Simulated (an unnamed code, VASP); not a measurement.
**CrAgSe2 in two plane-wave programs**

Wanted: the spread between two codes on one cell, functional and k mesh. The cell is taken from a series of VASP runs on this material, whose earlier steps may have relaxed, scaled or displaced it; both programs get it as it stands.

Program: the unnamed code. Level of theory: plane waves, with VASP 6.6.1 beside it; relaxation of cell and atoms at PBEsol, DFT+U. Results are calculated unless marked as measured.

## 1. The structure

Symmetry: R3m, No. 160, trigonal system. The conventional cell has a = 3.737 Å, b = 3.737 Å, c = 20.784 Å, α = 90.00°, β = 90.00°, γ = 120.00°. Nearest to Ag lie 4 Se at 2.51 to 2.72 Å. Nearest to Se lie 3 Cr at 2.59 Å and 3 Ag at 2.72 Å. Nearest to Se lie 1 Ag at 2.51 Å and 3 Cr at 2.53 Å. Cr has 6 Se at 2.53 to 2.59 Å nearest. Farther neighbours and most contacts between anions are not listed.

Coordinates:

```xyz
4
Lattice="1.8686 1.0789 6.9279 -1.8686 1.0789 6.9279 0.0000 -2.1577 6.9279" Properties=species:S:1:pos:R:3 pbc="T T T"
Ag    0.0000    0.0000   17.7776
Se    0.0000    0.0000    5.5850
Se    0.0000    0.0000   15.2692
Cr    0.0000    0.0000    0.0885
```

## 2. VASP: relaxation of cell and atoms, PBEsol, DFT+U

The relaxed volume is the usual yardstick between codes: its relative difference is about their pressure difference at one cell divided by the bulk modulus.

Lines of VASP's logs that name or quote its potential files are left out.

Input file INCAR:

```
SYSTEM = CrAgSe2
PREC = Accurate
ENCUT = 450
EDIFF = 1E-07
NELM = 100
ISMEAR = 0
SIGMA = 0.03
LREAL = .FALSE.
ALGO = Normal
GGA = PS
NBANDS = 27
ISPIN = 2
MAGMOM = 0 0 0 3
LDAU = .TRUE.
LDAUTYPE = 2
LDAUL = 2 -1 2
LDAUU = 5 0 3.7
LDAUJ = 0 0 0
LDAUPRINT = 1
LASPH = .TRUE.
LMAXMIX = 4
LORBIT = 11
LWAVE = .FALSE.
LCHARG = .FALSE.
KPAR = 8
IBRION = 2
NSW = 50
ISIF = 3
EDIFFG = -0.002
```

Input file POSCAR:

```
CrAgSe2
1.0
    1.8686233031      1.0788501671      6.9279375746
   -1.8686233031      1.0788501671      6.9279375746
    0.0000000000     -2.1577003342      6.9279375746
Ag Se Cr
1 2 1
Direct
    0.8553566277      0.8553566277      0.8553566277
    0.2687195673      0.2687195673      0.2687195673
    0.7346673819      0.7346673819      0.7346673819
    0.0042564230      0.0042564230      0.0042564230
```

Input file KPOINTS:

```
Automatic mesh
0
Gamma
10 10 10
0 0 0
```

Potentials, in the order of the species: Ag, Se and Cr_pv (PBE family, release 64).

Started as:

```bash
$ mpirun -np 8 vasp_std
```

Numbers of over 12 decimals in the logs are rounded to 6 here.

Output:

```text
[banner, memory and clock lines left out]
running    8 mpi-ranks, on    1 nodes
 distrk:  each k-point on    1 cores,    8 groups
 distr:  one band on    1 cores,    1 groups

 POSCAR found type information on POSCAR AgSeCr
 POSCAR found :  3 types and       4 ions
|                                                                             |
|           W    W    AA    RRRRR   N    N  II  N    N   GGGG   !!!           |
|           W    W   A  A   R    R  NN   N  II  NN   N  G    G  !!!           |
|           W    W  A    A  R    R  N N  N  II  N N  N  G       !!!           |
|           W WW W  AAAAAA  RRRRR   N  N N  II  N  N N  G  GGG   !            |
|           WW  WW  A    A  R   R   N   NN  II  N   NN  G    G                |
|           W    W  A    A  R    R  N    N  II  N    N   GGGG   !!!           |
|                                                                             |
|     For optimal performance we recommend to set                             |
|       NCORE = 2 up to number-of-cores-per-socket                            |
|     NCORE specifies how many cores store one orbital (NPAR=cpu/NCORE).      |
|     This setting can greatly improve the performance of VASP for DFT.       |
|     The default, NCORE=1 might be grossly inefficient on modern             |
|     multi-core architectures or massively parallel machines. Do your        |
|     Unfortunately you need to use the default for GW and RPA                |
|     calculations (for HF NCORE is supported but not extensively tested      |
|     yet).                                                                   |
|                                                                             |

|                                                                             |
|               ----> ADVICE to this user running VASP <----                  |
|                                                                             |
|     You enforced a specific xc type in the INCAR file but a different       |
|     [... a line on the potential file left out ...]
|     I HOPE YOU KNOW WHAT YOU ARE DOING!                                     |
|                                                                             |

 LDA part: xc-table for (Slater+PW92), standard interpolation
 POSCAR, INCAR and KPOINTS ok, starting setup
 FFT: planning ... GRIDC
 FFT: planning ... GRID_SOFT
 FFT: planning ... GRID
 WAVECAR not read
 entering main loop
       N       E                     dE             d eps       ncg     rms          rms(c)
DAV:   1     0.242667509787E+03    0.24267E+03   -0.15688E+04 13168   0.110E+03
DAV:   2    -0.569957335509E+01   -0.24837E+03   -0.23763E+03 13108   0.292E+02
DAV:   3    -0.189652328061E+02   -0.13266E+02   -0.13072E+02 15386   0.705E+01
DAV:   4    -0.191633361007E+02   -0.19810E+00   -0.19776E+00 14751   0.853E+00
DAV:   5    -0.191679800619E+02   -0.46440E-02   -0.46428E-02 16709   0.130E+00    0.136E+01
DAV:   6    -0.196779944037E+02   -0.51001E+00   -0.19459E+01 14089   0.364E+01    0.146E+01
DAV:   7    -0.187115350322E+02    0.96646E+00   -0.56364E+00 14584   0.327E+01    0.578E+00
DAV:   8    -0.187686795835E+02   -0.57145E-01   -0.43298E-01 14044   0.367E+00    0.288E+00
DAV:   9    -0.187821864079E+02   -0.13507E-01   -0.74524E-02 15275   0.233E+00    0.627E-01
DAV:  10    -0.187843894617E+02   -0.22031E-02   -0.14651E-02 15865   0.836E-01    0.213E-01
DAV:  11    -0.187847274629E+02   -0.33800E-03   -0.71877E-04 15257   0.175E-01    0.114E-01
DAV:  12    -0.187848020290E+02   -0.74566E-04   -0.23177E-04 15941   0.121E-01    0.609E-02
DAV:  13    -0.187848236750E+02   -0.21646E-04   -0.93824E-05 15346   0.915E-02    0.290E-02
DAV:  14    -0.187848355539E+02   -0.11879E-04   -0.19400E-05 14077   0.284E-02    0.125E-02
DAV:  15    -0.187848367130E+02   -0.11590E-05   -0.22897E-06 15935   0.120E-02    0.421E-03
DAV:  16    -0.187848369001E+02   -0.18714E-06   -0.52468E-07 13906   0.450E-03    0.214E-03
DAV:  17    -0.187848369989E+02   -0.98735E-07   -0.13940E-07 10400   0.351E-03
   1 F= -.18784837E+02 E0= -.18784837E+02  d E =-.187848E+02  mag=     3.0000
[... from here on, the cycles between the ionic steps are left out ...]
   6 F= -.18784851E+02 E0= -.18784851E+02  d E =-.141014E-04  mag=     3.0000
   7 F= -.18784851E+02 E0= -.18784851E+02  d E =-.142478E-04  mag=     3.0000
   8 F= -.18784851E+02 E0= -.18784851E+02  d E =-.141458E-04  mag=     3.0000
   9 F= -.18784854E+02 E0= -.18784854E+02  d E =-.281597E-05  mag=     3.0000
  10 F= -.18784853E+02 E0= -.18784853E+02  d E =-.226961E-05  mag=     3.0000
  11 F= -.18784854E+02 E0= -.18784854E+02  d E =-.272003E-05  mag=     3.0000
  12 F= -.18784854E+02 E0= -.18784854E+02  d E =-.293982E-05  mag=     3.0000
  13 F= -.18784854E+02 E0= -.18784854E+02  d E =-.294861E-05  mag=     3.0000
  14 F= -.18784854E+02 E0= -.18784854E+02  d E =-.290169E-05  mag=     3.0000
  15 F= -.18784854E+02 E0= -.18784854E+02  d E =-.285072E-05  mag=     3.0000
  16 F= -.18784855E+02 E0= -.18784854E+02  d E =-.508292E-06  mag=     3.0000
  17 F= -.18784855E+02 E0= -.18784855E+02  d E =-.712652E-06  mag=     3.0000
  18 F= -.18784855E+02 E0= -.18784855E+02  d E =-.694752E-06  mag=     3.0000
  19 F= -.18784855E+02 E0= -.18784855E+02  d E =-.688970E-06  mag=     3.0000
 curvature:  -0.02 expect dE=-0.751E-08 dE for cont linesearch -0.391E-08
 ZBRENT: bisectioning
 opt :   0.7555  next Energy=   -18.784855 (dE=-0.721E-06)
 bond charge predicted
       N       E                     dE             d eps       ncg     rms          rms(c)
DAV:   1    -0.187848546894E+02    0.11226E-07   -0.77145E-07 11649   0.101E-02    0.879E-04
DAV:   2    -0.187848546820E+02    0.73760E-08   -0.75474E-08  7588   0.285E-03
  20 F= -.18784855E+02 E0= -.18784855E+02  d E =-.686605E-06  mag=     3.0000
 curvature:  -0.16 expect dE=-0.158E-06 dE for cont linesearch -0.876E-08
 trial: gam= 0.00000 g(F)=  0.190E-06 g(S)=  0.774E-06 ort =-0.366E-06 (trialstep = 0.109E+01)
 search vector abs. value=  0.963E-06
 reached required accuracy - stopping structural energy minimisation
```

Parts of OUTCAR (step 2):

```text
ion  position               nearest neighbor table
   1  0.855  0.855  0.855-   3 2.51   2 2.72   2 2.72   2 2.72   4 3.09
   2  0.269  0.269  0.269-   4 2.59   4 2.59   4 2.59   1 2.72   1 2.72   1 2.72
   3  0.735  0.735  0.735-   1 2.51   4 2.53   4 2.53   4 2.53
   4  0.004  0.004  0.004-   3 2.53   3 2.53   3 2.53   2 2.59   2 2.59   2 2.59   1 3.09

  LATTYP: Found a trigonal (rhomboedric) cell.
 ALAT       =     7.2561690836
 COS(alpha) =     0.8673648208

 Subroutine GETGRP returns: Found  6 space group operations
 (whereof  6 operations were pure point group operations)

The static configuration has the point symmetry C_3v.

 Found    116 irreducible k-points:

   k-points           NKPTS =    116   k-points in BZ     NKDIM =    116   number of bands    NBANDS=     27

   dimension x,y,z NGX =    50 NGY =   50 NGZ =   50
   dimension x,y,z NGXF=   100 NGYF=  100 NGZF=  100

   ENCUT  =  450.0 eV  33.07 Ry    5.75 a.u.  12.55 12.55 12.55*2*pi/ulx,y,z

   NELECT =      35.0000    total number of electrons

 k-points in reciprocal lattice and weights: Automatic mesh
   0.00000000  0.00000000  0.00000000       0.001
   0.10000000  0.00000000 -0.00000000       0.006
   0.20000000  0.00000000 -0.00000000       0.006
   0.30000000 -0.00000000 -0.00000000       0.006
   0.40000000 -0.00000000 -0.00000000       0.006
   0.50000000  0.00000000 -0.00000000       0.003
   0.10000000  0.10000000 -0.00000000       0.006
   0.20000000  0.10000000 -0.00000000       0.012
   0.30000000  0.10000000 -0.00000000       0.012
[...]
-0.30000000  0.20000000  0.20000000       0.006
[...]
0.0757  0.0000  0.0000  0.0659 -0.0000
  0.0000  0.1193  0.0000  0.0000  0.0659
  0.0000  0.0000  0.0272 -0.0000  0.0000
  0.0659  0.0000 -0.0000  0.1193 -0.0000
 -0.0000  0.0659  0.0000 -0.0000  0.0757

 occupancies and eigenvectors

  o =  0.0272  v =  0.0000  0.0000  0.0000  0.0000  0.0000  0.0000  0.0000  1.0000  0.0000 -0.0000      0.0000  0.0000  0.0000  0.0000  0.0000  0.0000  0.0000  0.0000  0.0000  0.0000
  o =  0.0281  v =  0.0000  0.0000  0.0000  0.0000  0.0000 -0.8106  0.0000  0.0000  0.5856 -0.0000      0.0000  0.0000  0.0000  0.0000  0.0000  0.0000  0.0000  0.0000  0.0000  0.0000
  o =  0.0281  v =  0.0000  0.0000  0.0000  0.0000  0.0000  0.0000  0.5856 -0.0000  0.0000 -0.8106      0.0000  0.0000  0.0000  0.0000  0.0000  0.0000  0.0000  0.0000  0.0000  0.0000
  o =  0.1669  v =  0.0000  0.0000  0.0000  0.0000  0.0000 -0.5856  0.0000 -0.0000 -0.8106  0.0000      0.0000  0.0000  0.0000  0.0000  0.0000  0.0000  0.0000  0.0000  0.0000  0.0000
  o =  0.1669  v =  0.0000  0.0000  0.0000  0.0000  0.0000  0.0000 -0.8106 -0.0000  0.0000 -0.5856      0.0000  0.0000  0.0000  0.0000  0.0000  0.0000  0.0000  0.0000  0.0000  0.0000
  o =  0.4554  v =  0.5615  0.0000  0.0000  0.8275 -0.0000  0.0000  0.0000  0.0000  0.0000  0.0000      0.0000  0.0000  0.0000  0.0000  0.0000  0.0000  0.0000  0.0000  0.0000  0.0000
  o =  0.4554  v =  0.0000  0.8275 -0.0000  0.0000  0.5615  0.0000  0.0000  0.0000  0.0000  0.0000      0.0000  0.0000  0.0000  0.0000  0.0000  0.0000  0.0000  0.0000  0.0000  0.0000
  o =  0.9107  v = -0.8275  0.0000  0.0000  0.5615 -0.0000  0.0000  0.0000  0.0000  0.0000  0.0000      0.0000  0.0000  0.0000  0.0000  0.0000  0.0000  0.0000  0.0000  0.0000  0.0000
  o =  0.9107  v =  0.0000  0.5615  0.0000  0.0000 -0.8275  0.0000  0.0000  0.0000  0.0000  0.0000      0.0000  0.0000  0.0000  0.0000  0.0000  0.0000  0.0000  0.0000  0.0000  0.0000
  o =  0.9112  v =  0.0000  0.0000 -1.0000  0.0000 -0.0000  0.0000  0.0000  0.0000  0.0000  0.0000      0.0000  0.0000  0.0000  0.0000  0.0000  0.0000  0.0000  0.0000  0.0000  0.0000

 average (electrostatic) potential at core
       1 -72.7717       2 -53.1964       3 -52.9919       4 -71.4709

 E-fermi :   4.9248

 spin component 1
 k-point     1 :       0.0000    0.0000    0.0000
  band No.  band energies     occupation
    ...
     15       2.2914      1.00000
     16       2.2914      1.00000
     17       4.0508      1.00000
     18       4.8441      0.99993
     19       4.8441      0.99993
     20       6.5346      0.00000
     21       6.7275      0.00000
     22       6.7275      0.00000
     23       9.5604      0.00000
     24      10.2470      0.00000
    ...

 k-point     2 :       0.1000    0.0000   -0.0000
  band No.  band energies     occupation
    ...
     15       2.2141      1.00000
     16       2.2180      1.00000
     17       4.0504      1.00000
     18       4.3501      1.00000
     19       4.7511      1.00000
     20       6.1405      0.00000
     21       6.6443      0.00000
     22       7.2052      0.00000
     23      10.1333      0.00000
     24      10.2471      0.00000
    ...

 k-point     3 :       0.2000    0.0000   -0.0000
  band No.  band energies     occupation
    ...
     15       2.0249      1.00000
     16       2.1648      1.00000
     17       3.2483      1.00000
     18       4.4200      1.00000
     19       4.4559      1.00000
     20       5.4217      0.00000
     21       6.4971      0.00000
     22       8.0989      0.00000
     23      10.2445      0.00000
     24      10.3588      0.00000
    ...

 k-point     4 :       0.3000   -0.0000   -0.0000
  band No.  band energies     occupation
    ...
     15       1.8329      1.00000
     16       2.1105      1.00000
     17       2.7775      1.00000
     18       3.8335      1.00000
     19       3.9986      1.00000
     20       5.4538      0.00000
     21       6.3905      0.00000
     22       8.8192      0.00000
     23       9.9687      0.00000
     24      10.2476      0.00000
    ...

 k-point     5 :       0.4000   -0.0000   -0.0000
  band No.  band energies     occupation
    ...
     15       2.0835      1.00000
     16       2.1388      1.00000
     17       2.4584      1.00000
     18       3.1948      1.00000
     19       3.5066      1.00000
     20       5.5783      0.00000
     21       6.3285      0.00000
     22       9.1152      0.00000
     23       9.7294      0.00000
     24       9.9557      0.00000
    ...

 k-point     6 :       0.5000    0.0000   -0.0000
  band No.  band energies     occupation
    ...
     15       2.3081      1.00000
     16       2.3247      1.00000
     17       2.4538      1.00000
     18       2.6776      1.00000
     19       3.2325      1.00000
     20       5.6129      0.00000
     21       6.3069      0.00000
     22       9.0075      0.00000
     23       9.7332      0.00000
     24       9.8507      0.00000
    ...

  Total        0.0038373      0.0038373      0.0058897      0.0000000      0.0000000      0.0000000
  in kB        0.0733408      0.0733408      0.1125671      0.0000000      0.0000000      0.0000000
  external PRESSURE =       0.0864162 kB  Pullay stress =       0.0000000 kB

  energy-cutoff  :      450.00
  volume of cell :       83.83
      direct lattice vectors                 reciprocal lattice vectors
     1.869440863  1.079322185  6.924290094     0.267459651  0.154417901  0.048139712
    -1.869440863  1.079322185  6.924290094    -0.267459651  0.154417901  0.048139712
     0.000000000 -2.158644371  6.924290094     0.000000000 -0.308835803  0.048139712

 POSITION                                       TOTAL-FORCE (eV/Angst)
 -----------------------------------------------------------------------------------
      0.00000      0.00000     17.76875         0.000000     -0.000000      0.001663
      0.00000      0.00000      5.58173        -0.000000      0.000000     -0.000778
      0.00000      0.00000     15.26038        -0.000000      0.000000     -0.000151
      0.00000      0.00000      0.08900        -0.000000      0.000000     -0.000733
 -----------------------------------------------------------------------------------
    total drift:                                0.000000      0.000000      0.000015

  FREE ENERGIE OF THE ION-ELECTRON SYSTEM (eV)
  ---------------------------------------------------
  free  energy   TOTEN  =       -18.7848546820 eV

  energy  without entropy=      -18.7848546569  energy(sigma->0) =      -18.78485467

 reached required accuracy - stopping structural energy minimisation

 total charge
# of ion       s       p       d       tot
------------------------------------------
    1        0.315   0.233   9.479  10.028
    2        1.447   2.391   0.037   3.875
    3        1.444   2.399   0.036   3.879
    4        0.268   6.249   4.037  10.554
--------------------------------------------------
tot          3.475  11.271  13.590  28.336

 magnetization (x)
# of ion       s       p       d       tot
------------------------------------------
    1       -0.002  -0.007  -0.017  -0.026
    2       -0.005  -0.136   0.006  -0.136
    3       -0.009  -0.186   0.009  -0.187
    4        0.038   0.038   3.216   3.292
--------------------------------------------------
tot          0.021  -0.292   3.214   2.944

[... 6 further parts left out ...]
```

CONTCAR:

```
CrAgSe2
   1.00000000000000
     1.8694408629189889    1.0793221854816262    6.9242900936507024
    -1.8694408629189889    1.0793221854816262    6.9242900936507024
     0.0000000000000000   -2.1586443709632523    6.9242900936507024
  Ag              Se              Cr
     1     2     1
Direct
     0.8553823298902390    0.8553823298902390    0.8553823298902390
     0.2687026950509441    0.2687026950509441    0.2687026950509441
     0.7346303098438125    0.7346303098438125    0.7346303098438125
     0.0042846651150088    0.0042846651150088    0.0042846651150088
```

The cell holds one magnetic atom, so no antiferromagnetic order fits into it. The run keeps the 6 symmetry operations of its start, so it cannot find a distortion of lower symmetry.

(Continued in part 2 of 2.)

[Lines on the potential files, build, host, timing and source positions are cut from VASP's logs without a mark.]

[Logs are printed without paths, hosts, clocks, repeated set-up lines and the standing remarks that a program may print on its own settings, such as how far it seeks lower states.]

[Hosts, paths, dates, database ids (printed as entryN), source tags and the programs' standing remarks are cut or masked in the printed files.]
